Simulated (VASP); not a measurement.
# Dynamics of BrF3 at finite temperature, part 2 of 4

Wanted: temperature and structure of BrF3 along a short trajectory. The start is a cell from a database of measured crystal structures.

VASP 6.6.1; PBEsol; plane waves and PAW (Br, F).

So far. Step 2 (Relax the host): The run used up its steps with a largest force of 0.06 eV/Å at its last finished step, so it is continued.

### Step 3. Going on with the relaxation

The relaxation goes on from where it stopped.

File INCAR:

```
SYSTEM = BrF3
PREC = Accurate
ENCUT = 520
EDIFF = 1E-06
NELM = 120
ISMEAR = 0
SIGMA = 0.1
LREAL = .FALSE.
ALGO = Normal
GGA = PS
NBANDS = 36
LORBIT = 11
LWAVE = .FALSE.
LCHARG = .FALSE.
KPAR = 4
IBRION = 1
NSW = 40
ISIF = 3
EDIFFG = -0.02
POTIM = 0.3
```

File POSCAR:

```
BrF3
1.0
    2.7352744430     -3.8255784149      0.0000000000
    2.7352744430      3.8255784149      0.0000000000
    0.0000000000      0.0000000000      6.1539391701
Br F
2 6
Direct
    0.6604371329      0.3395628671      0.4363314126
    0.3395628671      0.6604371329      0.9363314126
    0.7611247556      0.2388752444      0.1737127091
    0.2388752444      0.7611247556      0.6737127091
    0.4285356503      0.5714643497      0.2684042539
    0.5714643497      0.4285356503      0.7684042539
    0.8740662966      0.1259337034      0.5595516245
    0.1259337034      0.8740662966      0.0595516245
```

File KPOINTS:

```
Automatic mesh
0
Gamma
5 5 3
0 0 0
```

PAW data sets: Br and F (PBE family, release 64).

Launch:

```bash
mpirun -np 4 vasp_std
```

The log of the run:

```text
[banner, memory and clock lines left out]
running    4 mpi-ranks, on    1 nodes
 distrk:  each k-point on    1 cores,    4 groups
 distr:  one band on    1 cores,    1 groups

 POSCAR found type information on POSCAR BrF
 POSCAR found :  2 types and       8 ions
 [... a notice as in an earlier step ...]

 LDA part: xc-table for (Slater+PW92), standard interpolation
 POSCAR, INCAR and KPOINTS ok, starting setup
 FFT: planning ... GRIDC
 FFT: planning ... GRID_SOFT
 FFT: planning ... GRID
 WAVECAR not read
 entering main loop
       N       E                     dE             d eps       ncg     rms          rms(c)
DAV:   1     0.413536291804E+03    0.41354E+03   -0.31026E+04  1296   0.145E+03
DAV:   2    -0.246815794583E+01   -0.41600E+03   -0.40952E+03  1572   0.335E+02
DAV:   3    -0.282861555217E+02   -0.25818E+02   -0.25662E+02  1552   0.891E+01
DAV:   4    -0.284986032228E+02   -0.21245E+00   -0.21225E+00  1468   0.908E+00
DAV:   5    -0.285004538430E+02   -0.18506E-02   -0.18504E-02  1556   0.836E-01    0.333E+01
DAV:   6    -0.232713880329E+02    0.52291E+01   -0.13476E+01  1372   0.263E+01    0.219E+01
DAV:   7    -0.229658884101E+02    0.30550E+00   -0.22147E+00  1456   0.867E+00    0.184E+01
DAV:   8    -0.229966811414E+02   -0.30793E-01   -0.60463E-01  1408   0.552E+00    0.577E+00
DAV:   9    -0.229146592236E+02    0.82022E-01   -0.28050E-01  1360   0.354E+00    0.224E+00
DAV:  10    -0.229138178487E+02    0.84137E-03   -0.95130E-03  1576   0.607E-01    0.126E+00
DAV:  11    -0.229136974679E+02    0.12038E-03   -0.15857E-03  1380   0.254E-01    0.436E-01
DAV:  12    -0.229137145080E+02   -0.17040E-04   -0.15236E-04  1432   0.766E-02    0.224E-02
DAV:  13    -0.229137184772E+02   -0.39691E-05   -0.24379E-05  1512   0.338E-02    0.472E-02
DAV:  14    -0.229137198483E+02   -0.13712E-05   -0.24454E-06   956   0.113E-02    0.289E-02
DAV:  15    -0.229137200790E+02   -0.23070E-06   -0.38435E-07   820   0.634E-03
   1 F= -.22913720E+02 E0= -.22913720E+02  d E =-.229137E+02
 BRION: g(F)=  0.434E-03 g(S)=  0.101E-02
 bond charge predicted
       N       E                     dE             d eps       ncg     rms          rms(c)
DAV:   1    -0.229153002587E+02   -0.15804E-02   -0.15979E-01  1304   0.269E+00    0.463E-01
DAV:   2    -0.229149432942E+02    0.35696E-03   -0.33594E-03  1556   0.365E-01    0.175E-01
DAV:   3    -0.229146681431E+02    0.27515E-03   -0.21821E-04  1444   0.122E-01    0.556E-02
DAV:   4    -0.229146324904E+02    0.35653E-04   -0.64495E-05  1528   0.672E-02    0.984E-03
DAV:   5    -0.229146326517E+02   -0.16123E-06   -0.67735E-06  1348   0.178E-02
   2 F= -.22914633E+02 E0= -.22914633E+02  d E =-.912573E-03
[... from here on, the cycles between the ionic steps are left out ...]
   3 F= -.22915161E+02 E0= -.22915161E+02  d E =-.528155E-03
   4 F= -.22916231E+02 E0= -.22916231E+02  d E =-.107067E-02
   5 F= -.22917250E+02 E0= -.22917250E+02  d E =-.101893E-02
   6 F= -.22918442E+02 E0= -.22918442E+02  d E =-.119144E-02
   7 F= -.22917711E+02 E0= -.22917711E+02  d E =0.730753E-03
   8 F= -.22918193E+02 E0= -.22918193E+02  d E =-.481714E-03
   9 F= -.22917062E+02 E0= -.22917062E+02  d E =0.113049E-02
  10 F= -.22919129E+02 E0= -.22919129E+02  d E =-.206680E-02
  11 F= -.22920153E+02 E0= -.22920153E+02  d E =-.102392E-02
  12 F= -.22920222E+02 E0= -.22920222E+02  d E =-.687612E-04
  13 F= -.22920348E+02 E0= -.22920348E+02  d E =-.126296E-03
  14 F= -.22920574E+02 E0= -.22920574E+02  d E =-.225724E-03
  15 F= -.22920405E+02 E0= -.22920405E+02  d E =0.168887E-03
  16 F= -.22920538E+02 E0= -.22920538E+02  d E =-.132859E-03
  17 F= -.22920272E+02 E0= -.22920272E+02  d E =0.265914E-03
  18 F= -.22920209E+02 E0= -.22920209E+02  d E =0.631077E-04
  19 F= -.22920666E+02 E0= -.22920666E+02  d E =-.457269E-03
  20 F= -.22920049E+02 E0= -.22920049E+02  d E =0.616690E-03
  21 F= -.22920218E+02 E0= -.22920218E+02  d E =-.168450E-03
  22 F= -.22919735E+02 E0= -.22919735E+02  d E =0.482551E-03
  23 F= -.22920102E+02 E0= -.22920102E+02  d E =-.366452E-03
  24 F= -.22919465E+02 E0= -.22919465E+02  d E =0.636388E-03
  25 F= -.22919225E+02 E0= -.22919225E+02  d E =0.239911E-03
  26 F= -.22919753E+02 E0= -.22919753E+02  d E =-.527107E-03
  27 F= -.22918787E+02 E0= -.22918787E+02  d E =0.965534E-03
  28 F= -.22919939E+02 E0= -.22919939E+02  d E =-.115160E-02
  29 F= -.22921073E+02 E0= -.22921073E+02  d E =-.113401E-02
  30 F= -.22920642E+02 E0= -.22920642E+02  d E =0.430681E-03
  31 F= -.22920789E+02 E0= -.22920789E+02  d E =-.146692E-03
  32 F= -.22920544E+02 E0= -.22920544E+02  d E =0.244167E-03
  33 F= -.22920892E+02 E0= -.22920892E+02  d E =-.347800E-03
  34 F= -.22920573E+02 E0= -.22920573E+02  d E =0.319331E-03
  35 F= -.22919898E+02 E0= -.22919898E+02  d E =0.675150E-03
  36 F= -.22921449E+02 E0= -.22921449E+02  d E =-.155102E-02
  37 F= -.22923173E+02 E0= -.22923173E+02  d E =-.172435E-02
 BRION: g(F)=  0.626E-04 g(S)=  0.279E-05
 BRIONS problems: POTIM should be increased
 retain N=  1 mean eig=22.00
 eig:  22.000
 bond charge predicted
       N       E                     dE             d eps       ncg     rms          rms(c)
DAV:   1    -0.229232593798E+02   -0.86178E-04   -0.10588E-01  1296   0.216E+00    0.105E-01
DAV:   2    -0.229233682687E+02   -0.10889E-03   -0.20285E-03  1392   0.285E-01    0.541E-02
DAV:   3    -0.229233463650E+02    0.21904E-04   -0.30647E-05  1452   0.535E-02    0.243E-02
DAV:   4    -0.229233419736E+02    0.43914E-05   -0.13327E-05  1508   0.290E-02    0.623E-03
DAV:   5    -0.229233420017E+02   -0.28067E-07   -0.13493E-06   796   0.734E-03
  38 F= -.22923342E+02 E0= -.22923342E+02  d E =-.168875E-03
 BRION: g(F)=  0.503E-04 g(S)=  0.566E-05 retain N=  1 mean eig= 0.31
 eig:   0.308
 reached required accuracy - stopping structural energy minimisation
```

The job ended after 3.4 min (4 MPI ranks of Intel Xeon 6975P-C (Granite Rapids), shared host; peak memory 1.1 GiB; 14 min of CPU time).

OUTCAR, selected parts (step 3):

```text
  LATTYP: Found a base centered orthorhombic cell.
 ALAT       =     5.4705488860
 B/A-ratio  =     1.3986086203
 C/A-ratio  =     1.1249217032

 Found     18 irreducible k-points:

   dimension x,y,z NGX =    36 NGY =   36 NGZ =   48
   dimension x,y,z NGXF=    72 NGYF=   72 NGZF=   96

   ENCUT  =  520.0 eV  38.22 Ry    6.18 a.u.   8.74  8.74 11.44*2*pi/ulx,y,z

   NELECT =      56.0000    total number of electrons

 E-fermi :  -0.4105

 k-point     1 :       0.0000    0.0000    0.0000
  band No.  band energies     occupation
    ...
     24      -3.6092      2.00000
     25      -3.3589      2.00000
     26      -2.8862      2.00000
     27      -1.5364      2.00000
     28      -1.5353      2.00000
     29       1.2359      0.00000
     30       1.5809      0.00000
     31       2.8938      0.00000
     32       3.3675      0.00000
     33       6.4408      0.00000
    ...

 k-point     2 :       0.2000   -0.0000    0.0000
  band No.  band energies     occupation
    ...
     24      -3.5935      2.00000
     25      -3.3509      2.00000
     26      -2.9456      2.00000
     27      -1.7205      2.00000
     28      -1.3542      2.00000
     29       1.3295      0.00000
     30       1.6490      0.00000
     31       2.8145      0.00000
     32       3.2900      0.00000
     33       6.9184      0.00000
    ...

  Total        0.0017615      0.0385871      0.0084543      0.0000000      0.0000000      0.0000000
  in kB        0.0214788      0.4705003      0.1030845      0.0000000      0.0000000      0.0000000
  external PRESSURE =       0.1983545 kB  Pullay stress =       0.0000000 kB

  energy-cutoff  :      520.00
  volume of cell :      131.40
      direct lattice vectors                 reciprocal lattice vectors
     2.779696202 -3.890361706  0.000000000     0.179875772 -0.128522754  0.000000000
     2.779696202  3.890361706  0.000000000     0.179875772  0.128522754  0.000000000
     0.000000000  0.000000000  6.075406605     0.000000000  0.000000000  0.164598037

 POSITION                                       TOTAL-FORCE (eV/Angst)
 -----------------------------------------------------------------------------------
      2.77970     -1.25328      2.64705         0.000000      0.004183     -0.004359
      2.77970      1.25328      5.68475         0.000000     -0.004183     -0.004359
      2.77970     -2.05420      1.04527         0.000000     -0.012569     -0.004559
      2.77970      2.05420      4.08297         0.000000      0.012569     -0.004559
      2.77970      0.53087      1.61141         0.000000     -0.014831     -0.008192
      2.77970     -0.53087      4.64911         0.000000      0.014831     -0.008192
      2.77970     -2.87099      3.43272         0.000000      0.008627      0.017111
      2.77970      2.87099      0.39501         0.000000     -0.008627      0.017111
 -----------------------------------------------------------------------------------
    total drift:                                0.000001     -0.000000     -0.001875

  FREE ENERGIE OF THE ION-ELECTRON SYSTEM (eV)
  ---------------------------------------------------
  free  energy   TOTEN  =       -22.9233420017 eV

  energy  without entropy=      -22.9233420017  energy(sigma->0) =      -22.92334200

 reached required accuracy - stopping structural energy minimisation

 total charge
# of ion       s       p       d       tot
------------------------------------------
    1        1.705   2.607   0.239   4.551
    2        1.705   2.607   0.239   4.551
    3        1.757   4.258   0.000   6.015
    4        1.757   4.258   0.000   6.015
    5        1.749   4.270   0.000   6.019
    6        1.749   4.270   0.000   6.019
    7        1.756   4.256   0.000   6.013
    8        1.756   4.256   0.000   6.013
--------------------------------------------------
tot         13.934  30.783   0.478  45.195

[... 3 parts as in an earlier step ...]

[... 7 further parts left out ...]
```

CONTCAR:

```
BrF3
   1.00000000000000
     2.7796962016574609   -3.8903617059191462    0.0000000000000000
     2.7796962016574609    3.8903617059191462    0.0000000000000000
     0.0000000000000000    0.0000000000000000    6.0754066046959281
  Br              F
     2     6
Direct
     0.6610749410664037    0.3389250589335936    0.4356984581962196
     0.3389250589335936    0.6610749410664037    0.9356984581962208
     0.7640108545287783    0.2359891454712186    0.1720488618805622
     0.2359891454712186    0.7640108545287783    0.6720488618805633
     0.4317706602286966    0.5682293397713035    0.2652342846093707
     0.5682293397713034    0.4317706602286966    0.7652342846093754
     0.8689871557960143    0.1310128442039854    0.5650183954138505
     0.1310128442039854    0.8689871557960143    0.0650183954138486
```

The gap is read on the k-mesh alone, so it is an upper bound where the band edges lie off the mesh. The PAW data sets were made with PBE, which is usual practice but a small mismatch for other functionals. The run keeps the 4 symmetry operations of its start, so it cannot find a distortion of lower symmetry.

Step by step (22 of 38):

```
step  energy less that of the first step (eV)  largest force (eV/Å)  pressure (GPa)  volume (Å³)
   1                                   0.0000                0.0609           -0.06       128.79
   3                                  -0.0014                0.0532            0.05       128.90
   5                                  -0.0035                0.0419            0.09       129.50
   6                                  -0.0047                0.0434            0.11       130.01
   8                                  -0.0045                0.0404            0.06       129.89
  10                                  -0.0054                0.0377            0.07       130.28
  12                                  -0.0065                0.0329            0.02       130.81
  13                                  -0.0066                0.0315            0.01       130.83
  15                                  -0.0067                0.0316            0.01       130.84
  17                                  -0.0066                0.0327            0.02       130.82
  19                                  -0.0069                0.0308            0.00       130.88
  20                                  -0.0063                0.0311            0.02       130.80
  22                                  -0.0060                0.0320            0.02       130.76
  24                                  -0.0057                0.0331            0.01       130.73
  26                                  -0.0060                0.0304            0.03       130.76
  27                                  -0.0051                0.0326            0.01       130.66
  29                                  -0.0074                0.0272            0.05       130.90
  31                                  -0.0071                0.0274            0.02       130.90
  33                                  -0.0072                0.0274            0.01       130.92
  34                                  -0.0069                0.0289            0.02       130.86
  36                                  -0.0077                0.0250            0.03       131.00
  38                                  -0.0096                0.0192            0.02       131.40
```

```
conventional cell, symmetrised  before  after  change
                         a (Å)   5.471  5.559  +1.6 %
                         b (Å)   7.651  7.781  +1.7 %
                         c (Å)   6.154  6.075  -1.3 %
              volume (Å³/atom)   16.10  16.42  +2.0 %
```

The atoms that moved most (Å, as changes of fractional coordinates times the final cell):

```
atom     dx      dy      dz  length
  F7  0.000   0.040   0.033   0.052
  F8  0.000  -0.040   0.033   0.052
  F5  0.000  -0.025  -0.019   0.032
  F6  0.000   0.025  -0.019   0.032
  F4  0.000   0.022  -0.010   0.025
  F3  0.000  -0.022  -0.010   0.025
 Br1  0.000  -0.005  -0.004   0.006
 Br2  0.000   0.005  -0.004   0.006
```

The relaxed structure:

```
Br F
1.0
     2.77970   -3.89036    0.00000
     2.77970    3.89036    0.00000
     0.00000    0.00000    6.07541
Br F
2 6
Direct
  0.66107 0.33893 0.43570
  0.33893 0.66107 0.93570
  0.76401 0.23599 0.17205
  0.23599 0.76401 0.67205
  0.43177 0.56823 0.26523
  0.56823 0.43177 0.76523
  0.86899 0.13101 0.56502
  0.13101 0.86899 0.06502
```

A gap read on the k-mesh alone can miss the band edges.

Numbers from this step:

```yaml
electronic_cycles: 237
electrons: 56
free_energy_toten: -22.92 eV
fermi_energy: -0.4105 eV
labelled_metallic_from_the_levels_on_this_mesh: no
gap_on_the_k_mesh: 2.125 eV
least_direct_gap_on_the_k_mesh: 2.362 eV
```

The run ended after 38 ionic steps, 0.010 eV below its first step, once forces and stress met EDIFFG = -0.02.

(Part 2 of 4 ends here.)

[Lines on the potential files, build, host, timing and source positions are cut from VASP's logs without a mark.]

[Logs are printed without paths, hosts, clocks, repeated set-up lines and the standing remarks that a program may print on its own settings, such as how far it seeks lower states.]

[Hosts, paths, dates, database ids (printed as entryN), source tags and the programs' standing remarks are cut or masked in the printed files.]

[Runs that stopped without an error message from VASP are left out.]
